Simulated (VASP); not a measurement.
# Na2S: vacancies and antisites compared, part 9 of 14

Aim: formation energies of the vacancies and antisites of Na2S, in the two limits of its composition. The start is a cell from a database of measured crystal structures.

VASP 6.6.1, plane waves and PAW; the level of theory is named at each step.

So far, formation energy of the neutral defect (eV): step 9 (this defect's formation energies, 35 atoms, defect vacancy …) 2.89.

The database entry behind the starting cell differs from later determinations by our own check (about 0.15 % long), so it need not match the best structure at ambient conditions.

### Step 12. The defect cell, 35 atoms, spin collinear, charge 1

This step: PBE, spin-polarised, with small moments to start from; plane waves and PAW (S, Na) (VASP 6.6.1).

This cell carries charge +1, set by NELECT and balanced by a uniform background.

File INCAR:

```
SYSTEM = Na24S11
PREC = Normal
ENCUT = 300
EDIFF = 1E-05
NELM = 120
ISMEAR = 0
SIGMA = 0.05
LREAL = Auto
ALGO = Fast
GGA = PE
NELECT = 89
ISPIN = 2
MAGMOM = 0 0 0 0 0 0 0 0 0 0 0 0 0 0 0 0 0.6 0 0 0 0 0 0 0 0 0.6 0.6 0 0 0.6 0 0 0 0 0
LORBIT = 11
LWAVE = True
LCHARG = .FALSE.
NCORE = 8
IBRION = 2
NSW = 50
ISIF = 2
EDIFFG = -0.03
POTIM = 0.4
MAXMIX = 40
ISYM = 0
```

File POSCAR:

```
Na24S11
1.0
    0.0000000000      6.5470000000      6.5470000000
    6.5470000000      0.0000000000      6.5470000000
    9.8205000000      9.8205000000      0.0000000000
S Na
11 24
Direct
    0.0000000000      0.0000000000      0.3333333300
    0.0000000000      0.0000000000      0.6666666700
    0.0000000000      0.5000000000      0.0000000000
    0.0000000000      0.5000000000      0.3333333300
    0.0000000000      0.5000000000      0.6666666700
    0.5000000000      0.0000000000      0.0000000000
    0.5000000000      0.0000000000      0.3333333300
    0.5000000000      0.0000000000      0.6666666700
    0.5000000000      0.5000000000      0.0000000000
    0.5000000000      0.5000000000      0.3333333300
    0.5000000000      0.5000000000      0.6666666700
    0.3750000000      0.3750000000      0.2500000000
    0.3750000000      0.3750000000      0.5833333300
    0.3750000000      0.3750000000      0.9166666700
    0.3750000000      0.8750000000      0.2500000000
    0.3750000000      0.8750000000      0.5833333300
    0.3764165300      0.8750536800      0.9184446800
    0.8750000000      0.3750000000      0.2500000000
    0.8750000000      0.3750000000      0.5833333300
    0.8714657400      0.3770958900      0.9152081200
    0.8732507300      0.8722486400      0.2519995100
    0.8750000000      0.8750000000      0.5833333300
    0.8724230000      0.8700218400      0.9207048700
    0.1265413100      0.1220953400      0.0860468800
    0.1250000000      0.1250000000      0.4166666700
    0.1187614500      0.1244484800      0.7531044500
    0.1260069600      0.6275457600      0.0813000900
    0.1250000000      0.6250000000      0.4166666700
    0.1250000000      0.6250000000      0.7500000000
    0.6270964400      0.1250499100      0.0832968600
    0.6250000000      0.1250000000      0.4166666700
    0.6250000000      0.1250000000      0.7500000000
    0.6250000000      0.6250000000      0.0833333300
    0.6250000000      0.6250000000      0.4166666700
    0.6250000000      0.6250000000      0.7500000000
```

File KPOINTS:

```
Automatic mesh
0
Gamma
2 2 1
0 0 0
```

PAW data sets: S and Na (PBE family, release 64).

Launch:

```bash
> mpirun -np 8 vasp_std
```

Output:

```text
[... set-up lines as in an earlier step ...]
 entering main loop
       N       E                     dE             d eps       ncg     rms          rms(c)
DAV:   1     0.370714093712E+03    0.37071E+03   -0.20960E+04  1008   0.676E+02
DAV:   2    -0.515765294538E+02   -0.42229E+03   -0.40665E+03  1392   0.159E+02
DAV:   3    -0.121296081437E+03   -0.69720E+02   -0.69190E+02  1272   0.670E+01
DAV:   4    -0.124314876572E+03   -0.30188E+01   -0.30124E+01  1200   0.180E+01
DAV:   5    -0.124442438635E+03   -0.12756E+00   -0.12751E+00  1272   0.348E+00BRMIX: very serious problems
 the old and the new charge density differ
 old charge density:    90.00000 new   88.99999
    0.131E+01
RMM:   6    -0.114788924882E+03    0.96535E+01   -0.18081E+01  1009   0.884E+00    0.870E+00
RMM:   7    -0.114075236408E+03    0.71369E+00   -0.12900E+01  1011   0.709E+00    0.696E+00
RMM:   8    -0.114253570781E+03   -0.17833E+00   -0.21809E+00  1008   0.381E+00    0.320E+00
RMM:   9    -0.114056435255E+03    0.19714E+00   -0.20501E-01  1011   0.147E+00    0.256E+00
[...]
RMM:  15    -0.114037141592E+03   -0.95386E-04   -0.82683E-04  1114   0.802E-02    0.805E-02
RMM:  16    -0.114037159702E+03   -0.18110E-04   -0.22398E-04  1070   0.404E-02    0.164E-02
RMM:  17    -0.114037164932E+03   -0.52296E-05   -0.28846E-05   746   0.157E-02
   1 F= -.11403716E+03 E0= -.11403716E+03  d E =-.114037E+03  mag=     1.0048
[... from here on, the cycles between the ionic steps are left out ...]
   2 F= -.11413765E+03 E0= -.11413765E+03  d E =-.100489E+00  mag=     0.9997
   3 F= -.11433300E+03 E0= -.11433298E+03  d E =-.295839E+00  mag=     0.9991
   4 F= -.11426822E+03 E0= -.11426409E+03  d E =-.231051E+00  mag=     0.5044
   5 F= -.11437611E+03 E0= -.11437574E+03  d E =-.338945E+00  mag=     0.9788
   6 F= -.11442034E+03 E0= -.11441969E+03  d E =-.442275E-01  mag=     0.9850
   7 F= -.11446867E+03 E0= -.11446671E+03  d E =-.925557E-01  mag=     0.9198
   8 F= -.11447908E+03 E0= -.11447697E+03  d E =-.104191E-01  mag=     0.9328
   9 F= -.11448188E+03 E0= -.11447958E+03  d E =-.132158E-01  mag=     0.9146
  10 F= -.11448463E+03 E0= -.11448223E+03  d E =-.274990E-02  mag=     0.9198
  11 F= -.11448546E+03 E0= -.11448293E+03  d E =-.357678E-02  mag=     0.9099
[...]
reached required accuracy - stopping structural energy minimisation
 writing wavefunctions
```

The job ended after 3.1 min (8 MPI ranks of AMD EPYC 7R43, shared host; peak memory 0.93 GiB; 24 min of CPU time).

From OUTCAR (step 12):

```text
  Total       -3.6563135     -3.6579694     -3.8709142      0.1580049      0.0253910      0.0306059
  in kB       -6.9583414     -6.9614927     -7.3667487      0.3006996      0.0483216      0.0582462
  external PRESSURE =      -7.0955276 kB  Pullay stress =       0.0000000 kB

 POSITION                                       TOTAL-FORCE (eV/Angst)
 -----------------------------------------------------------------------------------
      9.81983      9.82085     13.09149         0.015800      0.014045     -0.014813
      6.55116     13.09737      6.54715        -0.010771     -0.010926     -0.008044
      3.27392      6.54955      9.81824        -0.001741     -0.001887     -0.002692
      6.54835      9.81613      9.82508        -0.020629      0.003336     -0.000999
      9.82261     13.09892      9.81115         0.010199     -0.006082      0.006281
      6.55080      3.27771      9.81766        -0.006448     -0.004713      0.003208
      3.26863      6.54704      3.27895         0.015705     -0.007250     -0.009172
     13.10111      9.82277      9.81239        -0.001472      0.004409     -0.002989
      3.27468      3.27361      6.54686         0.002060      0.000608     -0.002916
      6.56034      6.56049      6.53067         0.002888      0.007274     -0.011370
      9.80995      9.80907      6.55782        -0.004271     -0.005874      0.008103
      4.95260      4.95222      4.90807         0.006916      0.005688     -0.009036
      8.19278      8.19123      4.92434        -0.002777     -0.000312      0.003579
     11.40654     11.40944      4.95799         0.010285      0.005119     -0.009089
[...]
-----------------------------------------------------------------------------------
    total drift:                                0.004069      0.002441      0.000457

  FREE ENERGIE OF THE ION-ELECTRON SYSTEM (eV)
  ---------------------------------------------------
  free  energy   TOTEN  =      -114.4854578695 eV

  energy  without entropy=     -114.4804064149  energy(sigma->0) =     -114.48293214

 magnetization (x)
# of ion       s       p       d       tot
------------------------------------------
    1        0.001   0.003   0.000   0.005
    2        0.001   0.003   0.000   0.005
    3        0.002   0.012   0.000   0.014
    4        0.001   0.006   0.000   0.007
    5        0.001   0.006   0.000   0.007
    6        0.002   0.012   0.000   0.014
    7        0.001   0.006   0.000   0.007
    8        0.001   0.006   0.000   0.007
    9        0.002   0.014   0.000   0.015
   10        0.000   0.001   0.000   0.001
   11        0.000   0.001   0.000   0.001
   12       -0.000  -0.000   0.000  -0.000
   13        0.000  -0.000   0.000   0.000
[...]
--------------------------------------------------
tot          0.046   0.095   0.000   0.142

[... 3 parts as in an earlier step ...]

[... 1 further part left out ...]
[key lines of the parts left out:]
E-fermi :   2.0612
```

The steps of the relaxation:

```csv
step,energy less that of the first step (eV),largest force (eV/Å)
1,0.0000,0.5739
2,-0.1005,0.4967
3,-0.2958,0.2778
4,-0.2311,0.6178
5,-0.3389,0.2798
6,-0.3832,0.2129
7,-0.4315,0.1028
8,-0.4419,0.0495
9,-0.4447,0.0454
10,-0.4475,0.0303
11,-0.4483,0.0258
```

The atoms that moved most (Å):

```csv
atom,dx,dy,dz,length
Na26,-0.141,-0.108,0.152,0.234
Na27,-0.107,0.133,-0.145,0.224
Na30,0.122,-0.121,-0.135,0.219
Na23,-0.136,-0.150,-0.068,0.214
Na17,-0.137,0.090,0.115,0.200
Na21,0.125,0.119,-0.095,0.197
Na20,0.116,-0.086,0.134,0.197
Na24,0.120,0.091,0.113,0.188
```

The relaxed structure:

```xyz
35
Lattice="0.0000 6.5470 6.5470 6.5470 0.0000 6.5470 9.8205 9.8205 0.0000" Properties=species:S:1:pos:R:3 pbc="T T T"
S     3.2728    3.2738   -0.0025
S     6.5512    6.5504    0.0001
S     3.2739    0.0025    3.2712
S     6.5484    3.2691    3.2781
S     9.8226    6.5519    3.2642
S     0.0038    3.2777    3.2707
S     3.2686    6.5470    3.2790
S     6.5541    9.8228    3.2654
S     3.2747    3.2736    6.5469
S     6.5603    6.5605    6.5307
S     9.8100    9.8091    6.5578
Na    4.9526    4.9522    4.9081
Na    8.1928    8.1912    4.9243
Na   11.4065   11.4094    4.9580
Na    8.1886    4.9579    8.1373
Na   11.4314    8.1817    8.1823
Na   14.6117   11.5737    8.3084
Na    4.9553    8.1889    8.1368
Na    8.1824   11.4285    8.1835
Na   11.5727   14.6075    8.3082
Na    8.3106    8.3113   11.3329
Na   11.4608   11.4587   11.4501
Na   14.6021   14.6032   11.3399
Na    1.7640    1.7648    1.7406
Na    4.9111    4.9113    1.6337
Na    8.0694    8.0654    1.7438
Na    4.7995    1.7561    4.7882
Na    8.1846    4.9427    4.9071
Na   11.4108    8.1820    4.9546
Na    1.7591    4.8023    4.7894
Na    4.9432    8.1863    4.9063
Na    8.1843   11.4128    4.9561
Na    4.9621    4.9635    8.1285
Na    8.1775    8.1780    8.1566
Na   11.4164   11.4118    8.1791
```

The run ended after 11 ionic steps, 0.448 eV below its first step, once the forces on the free atoms met EDIFFG = -0.03.

The 8 first neighbours (Na) lie 2.83 Å from the site in the perfect crystal and 3.04 Å on average after the relaxation (+7.3 %).

### Step 13. Partial density of one level, 35 atoms, charge 1, defect S vacancy

File INCAR:

```
SYSTEM = Na24S11
PREC = Normal
ENCUT = 300
EDIFF = 1E-05
NELM = 120
ISMEAR = 0
SIGMA = 0.05
LREAL = Auto
ALGO = Fast
GGA = PE
NELECT = 89
ISPIN = 2
MAGMOM = 0 0 0 0 0 0 0 0 0 0 0 0 0 0 0 0 0.6 0 0 0 0 0 0 0 0 0.6 0.6 0 0 0.6 0 0 0 0 0
LWAVE = .FALSE.
LCHARG = .FALSE.
ISYM = 0
ISTART = 1
LPARD = .TRUE.
IBAND = 45
KPUSE = 1
LSEPB = .FALSE.
LSEPK = .FALSE.
NBANDS = 63
```

File POSCAR:

```
Na24S11
1.0
    0.0000000000      6.5470000000      6.5470000000
    6.5470000000      0.0000000000      6.5470000000
    9.8205000000      9.8205000000      0.0000000000
S Na
11 24
Direct
    0.9998863200      0.9997303813      0.3334445286
    0.9999501872      0.0000722839      0.6670425562
    0.9999904075      0.4996651557      0.0002660061
    0.9999132919      0.5007869018      0.3329464741
    0.9995006032      0.4990716577      0.6675003796
    0.4998148752      0.9997520327      0.0005524545
    0.5007913922      0.0000414201      0.3328097872
    0.4990106511      0.9997499894      0.6675572990
    0.4999075157      0.5000714919      0.0000728350
    0.4987634859      0.4987415084      0.3355309873
    0.5007584710      0.5008938419      0.6649968432
    0.3748048839      0.3748628883      0.2544035844
    0.3759578786      0.3761944873      0.5834561635
    0.3788667590      0.3784245343      0.9092200620
    0.3747157953      0.8681831743      0.2550389322
    0.3767029435      0.8730681756      0.5819905428
    0.4025059421      0.8665336684      0.9101848788
    0.8683625802      0.3744633131      0.2549484117
    0.8728868482      0.3770777489      0.5818133445
    0.8662735004      0.4027411673      0.9099312217
    0.8655481724      0.8654513926      0.2692866890
    0.8742941671      0.8746112054      0.5839561870
    0.8661312879      0.8659494058      0.9095955588
    0.1329971226      0.1328675719      0.0910454419
    0.1247851149      0.1247553332      0.4169150724
    0.1328689563      0.1334827166      0.7326986965
    0.1332527614      0.5981111491      0.0899833991
    0.1271644031      0.6223472455      0.4185238638
    0.1317978074      0.6249775638      0.7452897215
    0.5981798760      0.1333565987      0.0902203822
    0.6223793380      0.1270129136      0.4186750243
    0.6250611561      0.1319433829      0.7454312426
    0.6208830048      0.6206817529      0.0914967620
    0.6229669865      0.6228895167      0.4174324456
    0.6242876734      0.6249959690      0.7458476806
```

KPOINTS is that of step 12.

The run starts from files that an earlier step left in the folder.

Launch:

```bash
> mpirun -np 8 vasp_std
```

Output:

```text
[... 7 parts as in an earlier step ...]
```

Run time: 7.4 s. Hardware: 8 MPI ranks; 52 s of CPU time.

From OUTCAR (step 13):

```text
NELECT = 89

 ion  position               nearest neighbor table
   1  1.000  1.000  0.333-  24 2.76  21 2.77  18 2.83  15 2.83  25 2.84  22 2.84  28 2.85  31 2.85

[... 5 parts as in an earlier step ...]

[... 1 further part left out ...]
```

Partial charge density in the ac plane at fractional y = 0.000, through the centre, with atoms of S within 0.45 Å of it. It is the smooth field of the valence electrons, not physical close to the nuclei.

Ten steps, logarithmic in the rise over the least value, from '_' (0.01 × 1e-2 Å⁻³) to '@' (2.75 × 1e-2 Å⁻³), each cell a mean:
```
@@@@@@@@@@@@%%%%##++::::++****==..--**##%%@@@@@@@@@@
@@@@@@@@@@@@%%%%##**==::::==++==....==**##%%%%@@@@@@
@@@@@@@@@@@@%%####**++--::________..--==++**##%%%%@@
%%%%%%%%%%%%####**++==----::........::----==++**####
****########****==--::..............::::::::::--==++
::--==++++++==--::..--====::__......::....____::----
##++::..------::__--##%%%%**==__..::::::..__..==**##
####**::__..::..__::**%%##**==..__::------::__::++**
..++++--____......__::====__::----------------::::..
--::..______..::::....____::==++==================--
====----::::::::::::::::::----======================
++==============----------------==================++
++====================------------------------======
==================++====--::::::::::::::::....::--==
::------================--....____..::....__..::::..
--::..::::--------::::::__==**++::__......__::++****
####++::__::::::::..__--**##%%%%++..__::::..__--**##
****++--____..::::..____==**####++....----==--::::==
--::..____....::::......__..::::..::--++++******++==
****++==----::::::......::::::::--==****############
%%%%##**++====--::..____..::--==++**####%%%%@@@@@@%%
@@@@%%%%##**++==::__..::....::==++**##%%%%@@@@@@@@@@
@@@@@@@@%%%%##**==__--****++::::++**##%%@@@@@@@@@@@@
@@@@@@@@@@@@%%##++--::++****++::--++##%%%%@@@@@@@@@@
```
Columns run along a (9.3 Å), rows up along c (13.9 Å). Atoms in or near the plane, at fractional coordinates: S at (0.00, 0.33), S at (0.00, 0.67), S at (0.50, 0.00), S at (0.50, 0.33), S at (0.50, 0.67).

(Continued in part 10 of 14.)

[Lines on the potential files, build, host, timing and source positions are cut from VASP's logs without a mark.]

[Logs are printed without paths, hosts, clocks, repeated set-up lines and the standing remarks that a program may print on its own settings, such as how far it seeks lower states.]

[Hosts, paths, dates, database ids (printed as entryN), source tags and the programs' standing remarks are cut or masked in the printed files.]

[In band tables of VASP the shares of atoms and orbitals are scaled to a sum of 1 inside the atoms' spheres.]

[Runs that stopped without an error message from VASP are left out.]
